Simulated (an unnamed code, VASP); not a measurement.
## Cross-check of Cr4InCuSe8 between VASP and the unnamed code

Aim: how closely do two programs agree when they are given the same cell, functional and k mesh? The cell is taken from a series of VASP runs on this material, whose earlier steps may have relaxed, scaled or displaced it; both programs get it as it stands.

Calculated with the unnamed code; plane waves, with VASP 6.6.1 beside it; single point at PBE, DFT+U.

In doubt: warnings of the run leave room for a lower electronic state, so energies may not be the lowest and differences between runs may mislead.

**1. Set-up**

Symmetry: F-43m, No. 216, cubic system. Conventional cell: a = 10.639 Å, b = 10.639 Å, c = 10.639 Å, α = 90.00°, β = 90.00°, γ = 90.00°. Nearest to Cr lie 6 Se at 2.53 to 2.57 Å. Nearest to In lie 4 Se at 2.56 Å. Nearest to Cu lie 4 Se at 2.45 Å. Nearest to Se lie 1 Cu at 2.45 Å and 3 Cr at 2.53 Å. Se has 1 In at 2.56 Å and 3 Cr at 2.57 Å nearest. Farther neighbours and most contacts between anions are not listed.

Coordinates:

```xyz
14
Lattice="0.0000 5.3194 5.3194 5.3194 0.0000 5.3194 5.3194 5.3194 0.0000" Properties=species:S:1:pos:R:3 pbc="T T T"
Cr    4.0380    6.6007    6.6007
Cr    6.6007    6.6007    4.0380
Cr    4.0380    4.0380    4.0380
Cr    6.6007    4.0380    6.6007
In    0.0000    0.0000    0.0000
Cu    7.9791    7.9791    7.9791
Se    4.0754    6.5633    4.0754
Se    1.4802    1.4802    1.4802
Se    3.8392    3.8392    1.4802
Se    3.8392    1.4802    3.8392
Se    6.5633    4.0754    4.0754
Se    6.5633    6.5633    6.5633
Se    1.4802    3.8392    3.8392
Se    4.0754    4.0754    6.5633
```

**2. VASP: single point, PBE, DFT+U**

A single point gives forces, pressure and levels at one fixed geometry, so differences don't come from the geometry; what else differs is listed under the comparison.

Lines of VASP's logs that name or quote its potential files are left out.

Contents of INCAR:

```
SYSTEM = Cr4InCuSe8
PREC = Normal
ENCUT = 360
EDIFF = 1E-06
NELM = 150
ISMEAR = -1
SIGMA = 0.05
LREAL = .FALSE.
ALGO = Normal
GGA = PE
NBANDS = 79
ISPIN = 2
MAGMOM = 3 3 -3 -3 0 1 0 0 0 0 0 0 0 0
LDAU = .TRUE.
LDAUTYPE = 2
LDAUL = 2 -1 2 -1
LDAUU = 3.5 0 6 0
LDAUJ = 0 0 0 0
LDAUPRINT = 1
LASPH = .TRUE.
LMAXMIX = 4
LORBIT = 11
LWAVE = .FALSE.
LCHARG = .TRUE.
KPAR = 4
AMIX = 0.2
BMIX = 1E-04
AMIX_MAG = 0.8
BMIX_MAG = 1E-04
```

Contents of POSCAR:

```
Cr4InCuSe8
1.0
    0.0000000000      5.3193774800      5.3193774800
    5.3193774800      0.0000000000      5.3193774800
    5.3193774800      5.3193774800      0.0000000000
Cr In Cu Se
4 1 1 8
Direct
    0.8613274600      0.3795575100      0.3795575100
    0.3795575100      0.3795575100      0.8613274600
    0.3795575100      0.3795575100      0.3795575100
    0.3795575100      0.8613274600      0.3795575100
    0.0000000000      0.0000000000      0.0000000000
    0.7500000000      0.7500000000      0.7500000000
    0.6169255000      0.1492235000      0.6169255000
    0.1391338300      0.1391338300      0.1391338300
    0.1391338300      0.1391338300      0.5825985100
    0.1391338300      0.5825985100      0.1391338300
    0.1492235000      0.6169255000      0.6169255000
    0.6169255000      0.6169255000      0.6169255000
    0.5825985100      0.1391338300      0.1391338300
    0.6169255000      0.6169255000      0.1492235000
```

Contents of KPOINTS:

```
Automatic mesh
0
Gamma
4 4 4
0 0 0
```

PAW data sets: Cr_pv, In_d, Cu and Se (PBE family, release 64).

Started as:

```console
mpirun -np 4 vasp_std
```

Numbers of over 12 decimals in the logs are rounded to 6 here.

The log of the run:

```text
[banner, memory and clock lines left out]
running    4 mpi-ranks, on    1 nodes
 distrk:  each k-point on    1 cores,    4 groups
 distr:  one band on    1 cores,    1 groups

 POSCAR found type information on POSCAR CrInCuSe
 POSCAR found :  4 types and      14 ions
 LDA part: xc-table for (Slater+PW92), standard interpolation
 POSCAR, INCAR and KPOINTS ok, starting setup
 FFT: planning ... GRIDC
 FFT: planning ... GRID_SOFT
 FFT: planning ... GRID
 WAVECAR not read
 entering main loop
       N       E                     dE             d eps       ncg     rms          rms(c)
DAV:   1     0.115657650377E+04    0.11566E+04   -0.46649E+04  6368   0.121E+03
DAV:   2     0.100613227526E+03   -0.10560E+04   -0.10073E+04  5720   0.385E+02
DAV:   3    -0.586829298218E+02   -0.15930E+03   -0.14843E+03  7031   0.153E+02
DAV:   4    -0.698388779965E+02   -0.11156E+02   -0.10970E+02  7352   0.424E+01
DAV:   5    -0.703735298411E+02   -0.53465E+00   -0.53336E+00  8472   0.996E+00    0.259E+01
DAV:   6    -0.686601350162E+02    0.17134E+01   -0.34005E+01  7801   0.335E+01    0.157E+01
DAV:   7    -0.689813716055E+02   -0.32124E+00   -0.48125E+00  8123   0.269E+01    0.101E+01
DAV:   8    -0.691326235933E+02   -0.15125E+00   -0.15887E+00  8672   0.126E+01    0.706E+00
DAV:   9    -0.692404577567E+02   -0.10783E+00   -0.47969E-01  6912   0.316E+00    0.424E+00
DAV:  10    -0.692742627139E+02   -0.33805E-01   -0.82354E-02  7952   0.304E+00    0.162E+00
DAV:  11    -0.692845201061E+02   -0.10257E-01   -0.27351E-02  8489   0.185E+00    0.437E-01
DAV:  12    -0.692855403583E+02   -0.10203E-02   -0.49385E-03  8080   0.422E-01    0.267E-01
DAV:  13    -0.692858295698E+02   -0.28921E-03   -0.15268E-03  7568   0.208E-01    0.161E-01
DAV:  14    -0.692860173412E+02   -0.18777E-03   -0.51205E-04  7280   0.119E-01    0.107E-01
DAV:  15    -0.692861145173E+02   -0.97176E-04   -0.11200E-04  9144   0.801E-02    0.580E-02
DAV:  16    -0.692861525476E+02   -0.38030E-04   -0.46491E-05  8456   0.388E-02    0.216E-02
DAV:  17    -0.692861530714E+02   -0.52381E-06   -0.12320E-05  6872   0.166E-02    0.832E-03
DAV:  18    -0.692861540309E+02   -0.95950E-06   -0.30832E-06  5624   0.122E-02
   1 F= -.69286154E+02 E0= -.69285953E+02  d E =-.402386E-03  mag=    -0.0000
```

From OUTCAR (step 2):

```text
ion  position               nearest neighbor table
   1  0.861  0.380  0.380-   7 2.53  14 2.53  12 2.53   8 2.57   9 2.57  10 2.57
   2  0.380  0.380  0.861-   7 2.53  11 2.53  12 2.53   8 2.57  10 2.57  13 2.57
   3  0.380  0.380  0.380-   7 2.53  11 2.53  14 2.53   9 2.57  13 2.57  10 2.57
   4  0.380  0.861  0.380-  11 2.53  14 2.53  12 2.53   8 2.57  13 2.57   9 2.57
   5  0.000  0.000  0.000-   8 2.56   9 2.56  10 2.56  13 2.56
   6  0.750  0.750  0.750-   7 2.45  11 2.45  12 2.45  14 2.45
   7  0.617  0.149  0.617-   6 2.45   2 2.53   1 2.53   3 2.53
   8  0.139  0.139  0.139-   5 2.56   2 2.57   4 2.57   1 2.57
   9  0.139  0.139  0.583-   5 2.56   3 2.57   4 2.57   1 2.57
  10  0.139  0.583  0.139-   5 2.56   3 2.57   1 2.57   2 2.57
  11  0.149  0.617  0.617-   6 2.45   4 2.53   2 2.53   3 2.53
  12  0.617  0.617  0.617-   6 2.45   2 2.53   4 2.53   1 2.53
  13  0.583  0.139  0.139-   5 2.56   3 2.57   4 2.57   2 2.57
  14  0.617  0.617  0.149-   6 2.45   4 2.53   1 2.53   3 2.53

  LATTYP: Found a face centered cubic cell.
 ALAT       =    10.6387549600

 Subroutine GETGRP returns: Found 24 space group operations
 (whereof 24 operations were pure point group operations)

The static configuration has the point symmetry T_d .

 Found     18 irreducible k-points:

   k-points           NKPTS =     18   k-points in BZ     NKDIM =     18   number of bands    NBANDS=     79

   dimension x,y,z NGX =    36 NGY =   36 NGZ =   36
   dimension x,y,z NGXF=    72 NGYF=   72 NGZF=   72

   ENCUT  =  360.0 eV  26.46 Ry    5.14 a.u.  11.64 11.64 11.64*2*pi/ulx,y,z

   NELECT =     120.0000    total number of electrons

 k-points in reciprocal lattice and weights: Automatic mesh
   0.00000000  0.00000000  0.00000000       0.016
   0.25000000  0.00000000  0.00000000       0.062
   0.00000000  0.25000000  0.00000000       0.062
   0.50000000  0.00000000  0.00000000       0.031
   0.00000000  0.50000000  0.00000000       0.031
   0.25000000  0.25000000  0.00000000       0.062
   0.25000000  0.00000000  0.25000000       0.031
   0.50000000  0.25000000  0.00000000       0.125
   0.00000000  0.50000000  0.25000000       0.125
[...]
-0.25000000  0.50000000  0.25000000       0.031
   0.25000000 -0.25000000  0.50000000       0.062

atom =   1  type =  1  l = 2

 onsite density matrix

spin component  1

  0.9130  0.0037  0.0046 -0.0034 -0.0024
  0.0037  0.9130  0.0044  0.0034 -0.0028
  0.0046  0.0044  0.4201 -0.0051  0.0109
 -0.0034  0.0034 -0.0051  0.9100 -0.0088
 -0.0024 -0.0028  0.0109 -0.0088  0.4327

spin component  2

  0.0254 -0.0005 -0.0014  0.0003 -0.0004
 -0.0005  0.0254 -0.0003 -0.0003  0.0014
 -0.0014 -0.0003  0.1901 -0.0001 -0.0048
  0.0003 -0.0003 -0.0001  0.0287 -0.0002
 -0.0004  0.0014 -0.0048 -0.0002  0.1846

 occupancies and eigenvectors

  o =  0.0249  v =  0.0000  0.0000  0.0000  0.0000  0.0000  0.7071  0.7071  0.0071  0.0000 -0.0041      0.0000  0.0000  0.0000  0.0000  0.0000  0.0000  0.0000  0.0000  0.0000  0.0000
  o =  0.0259  v =  0.0000  0.0000  0.0000  0.0000  0.0000 -0.6999  0.6999 -0.0046  0.1418 -0.0080      0.0000  0.0000  0.0000  0.0000  0.0000  0.0000  0.0000  0.0000  0.0000  0.0000
  o =  0.0288  v =  0.0000  0.0000  0.0000  0.0000  0.0000  0.1003 -0.1003  0.0015  0.9899  0.0025      0.0000  0.0000  0.0000  0.0000  0.0000  0.0000  0.0000  0.0000  0.0000  0.0000
  o =  0.1819  v =  0.0000  0.0000  0.0000  0.0000  0.0000 -0.0068  0.0068  0.5000 -0.0016  0.8660      0.0000  0.0000  0.0000  0.0000  0.0000  0.0000  0.0000  0.0000  0.0000  0.0000
  o =  0.1929  v =  0.0000  0.0000  0.0000  0.0000  0.0000  0.0058  0.0058 -0.8660 -0.0000  0.5000      0.0000  0.0000  0.0000  0.0000  0.0000  0.0000  0.0000  0.0000  0.0000  0.0000
  o =  0.4137  v = -0.0104 -0.0104  0.8659 -0.0000 -0.4999  0.0000  0.0000  0.0000  0.0000  0.0000      0.0000  0.0000  0.0000  0.0000  0.0000  0.0000  0.0000  0.0000  0.0000  0.0000
  o =  0.4388  v = -0.0003  0.0003  0.4999  0.0215  0.8658  0.0000  0.0000  0.0000  0.0000  0.0000      0.0000  0.0000  0.0000  0.0000  0.0000  0.0000  0.0000  0.0000  0.0000  0.0000
  o =  0.9050  v =  0.5247 -0.5247 -0.0070  0.6702 -0.0122  0.0000  0.0000  0.0000  0.0000  0.0000      0.0000  0.0000  0.0000  0.0000  0.0000  0.0000  0.0000  0.0000  0.0000  0.0000
  o =  0.9145  v = -0.4740  0.4740 -0.0081  0.7419 -0.0140  0.0000  0.0000  0.0000  0.0000  0.0000      0.0000  0.0000  0.0000  0.0000  0.0000  0.0000  0.0000  0.0000  0.0000  0.0000
  o =  0.9168  v = -0.7070 -0.7070 -0.0127 -0.0000  0.0073  0.0000  0.0000  0.0000  0.0000  0.0000      0.0000  0.0000  0.0000  0.0000  0.0000  0.0000  0.0000  0.0000  0.0000  0.0000

atom =   2  type =  1  l = 2

[...]
o =  0.9530  v =  0.0000  0.0000  0.3753  0.6608  0.6500  0.0000  0.0000  0.0000  0.0000  0.0000      0.0000  0.0000  0.0000  0.0000  0.0000  0.0000  0.0000  0.0000  0.0000  0.0000

 average (electrostatic) potential at core
       1 -71.9460       2 -71.9460       3 -71.9460       4 -71.9460       5 -97.0144
       6 -64.0464       7 -53.1662       8 -53.6284       9 -53.6284      10 -53.6284
      11 -53.1662      12 -53.1662      13 -53.6284      14 -53.1662

 E-fermi :   4.7934

 spin component 1
 k-point     1 :       0.0000    0.0000    0.0000
  band No.  band energies     occupation
    ...
     56       3.1807      1.00000
     57       3.2778      1.00000
     58       4.4755      0.99827
     59       4.5032      0.99699
     60       4.5594      0.99079
     61       5.0770      0.00343
     62       6.1585      0.00000
     63       6.2806      0.00000
     64       6.2840      0.00000
     65       6.5191      0.00000
    ...

 k-point     2 :       0.2500    0.0000    0.0000
  band No.  band energies     occupation
    ...
     56       3.2295      1.00000
     57       3.3210      1.00000
     58       3.6408      1.00000
     59       4.3482      0.99986
     60       4.4182      0.99945
     61       5.7141      0.00000
     62       5.8783      0.00000
     63       6.1936      0.00000
     64       6.2432      0.00000
     65       6.2898      0.00000
    ...

 k-point     3 :       0.0000    0.2500    0.0000
  band No.  band energies     occupation
    ...
     56       3.2545      1.00000
     57       3.3888      1.00000
     58       3.6090      1.00000
     59       4.3247      0.99992
     60       4.4125      0.99951
     61       5.4615      0.00000
     62       5.9446      0.00000
     63       6.1822      0.00000
     64       6.2468      0.00000
     65       6.2975      0.00000
    ...

 k-point     4 :       0.5000    0.0000    0.0000
  band No.  band energies     occupation
    ...
     56       3.2203      1.00000
     57       3.5829      1.00000
     58       3.6004      1.00000
     59       4.0283      1.00000
     60       4.1098      1.00000
     61       5.6929      0.00000
     62       5.8107      0.00000
     63       6.0020      0.00000
     64       6.1811      0.00000
     65       6.4967      0.00000
    ...

 k-point     5 :       0.0000    0.5000    0.0000
  band No.  band energies     occupation
    ...
     56       3.2324      1.00000
     57       3.5187      1.00000
     58       3.6067      1.00000
     59       4.0308      1.00000
     60       4.1571      1.00000
     61       5.4696      0.00000
     62       5.8733      0.00000
     63       5.9591      0.00000
     64       6.2866      0.00000
     65       6.2921      0.00000
    ...

 k-point     6 :       0.2500    0.2500    0.0000
  band No.  band energies     occupation
    ...
     56       3.1802      1.00000
     57       3.2692      1.00000
     58       3.6045      1.00000
     59       4.1879      0.99999
     60       4.2474      0.99998
     61       5.4438      0.00000
     62       5.7679      0.00000
     63       6.2122      0.00000
     64       6.3762      0.00000
     65       6.4923      0.00000
    ...

  Total        6.1689745      6.5241826      6.1689745      0.0000000      0.0000000      0.0023861
  in kB       32.8330429     34.7235617     32.8330429      0.0000000      0.0000000      0.0126997
  external PRESSURE =      33.4632158 kB  Pullay stress =       0.0000000 kB

  energy-cutoff  :      360.00
  volume of cell :      301.03
      direct lattice vectors                 reciprocal lattice vectors
     0.000000000  5.319377480  5.319377480    -0.093995961  0.093995961  0.093995961
     5.319377480  0.000000000  5.319377480     0.093995961 -0.093995961  0.093995961
     5.319377480  5.319377480  0.000000000     0.093995961  0.093995961 -0.093995961

 POSITION                                       TOTAL-FORCE (eV/Angst)
 -----------------------------------------------------------------------------------
      4.03802      6.60074      6.60074         0.060006     -0.075204     -0.060006
      6.60074      6.60074      4.03802        -0.060006     -0.075204      0.060006
      4.03802      4.03802      4.03802         0.059751      0.074899      0.059751
      6.60074      4.03802      6.60074        -0.059751      0.074899     -0.059751
      0.00000      0.00000      0.00000        -0.000000      0.000014     -0.000000
      7.97907      7.97907      7.97907        -0.000000      0.000424     -0.000000
      4.07544      6.56332      4.07544        -0.172909      0.223752     -0.172909
      1.48021      1.48021      1.48021        -0.031921     -0.031657     -0.031921
      3.83917      3.83917      1.48021         0.031943      0.031814     -0.031943
      3.83917      1.48021      3.83917         0.031921     -0.031657      0.031921
      6.56332      4.07544      4.07544         0.172942     -0.223823     -0.172942
      6.56332      6.56332      6.56332         0.172909      0.223752      0.172909
      1.48021      3.83917      3.83917        -0.031943      0.031814      0.031943
      4.07544      4.07544      6.56332        -0.172942     -0.223823      0.172942
 -----------------------------------------------------------------------------------
    total drift:                                0.000081     -0.000520      0.000089

  FREE ENERGIE OF THE ION-ELECTRON SYSTEM (eV)
  ---------------------------------------------------
  free  energy   TOTEN  =       -69.2861540309 eV

  energy  without entropy=      -69.2857516450  energy(sigma->0) =      -69.28595284

 total charge
# of ion       s       p       d       tot
------------------------------------------
    1        0.275   6.251   4.020  10.545
    2        0.275   6.251   4.020  10.545
    3        0.275   6.251   4.020  10.545
    4        0.275   6.251   4.020  10.545
    5        0.823   0.697   9.915  11.434
    6        0.326   0.277   9.456  10.059
    7        1.444   2.418   0.036   3.898
    8        1.448   2.427   0.032   3.907
    9        1.448   2.427   0.032   3.907
   10        1.448   2.427   0.032   3.907
   11        1.444   2.418   0.036   3.898
   12        1.444   2.418   0.036   3.898
   13        1.448   2.427   0.032   3.907
   14        1.444   2.418   0.036   3.898
--------------------------------------------------
tot         13.818  45.355  35.720  94.893

 magnetization (x)
# of ion       s       p       d       tot
------------------------------------------
    1        0.030   0.030   3.126   3.186
    2        0.030   0.030   3.126   3.186
    3       -0.030  -0.030  -3.126  -3.186
    4       -0.030  -0.030  -3.126  -3.186
    5        0.000  -0.000  -0.000  -0.000
    6       -0.000  -0.000   0.000   0.000
    7       -0.003  -0.056   0.002  -0.057
    8       -0.002  -0.037   0.002  -0.037
    9        0.002   0.037  -0.002   0.037
   10       -0.002  -0.037   0.002  -0.037
   11        0.003   0.056  -0.002   0.057
   12       -0.003  -0.056   0.002  -0.057
   13        0.002   0.037  -0.002   0.037
   14        0.003   0.056  -0.002   0.057
--------------------------------------------------
tot          0.000   0.000   0.000   0.000

[... 5 further parts left out ...]
```

The run ends at a pressure of 3.35 GPa, with forces up to 0.33 eV/Å.

(Part 1 of 2 ends here.)

[Lines on the potential files, build, host, timing and source positions are cut from VASP's logs without a mark.]

[Logs are printed without paths, hosts, clocks, repeated set-up lines and the standing remarks that a program may print on its own settings, such as how far it seeks lower states.]

[Hosts, paths, dates, database ids (printed as entryN), source tags and the programs' standing remarks are cut or masked in the printed files.]
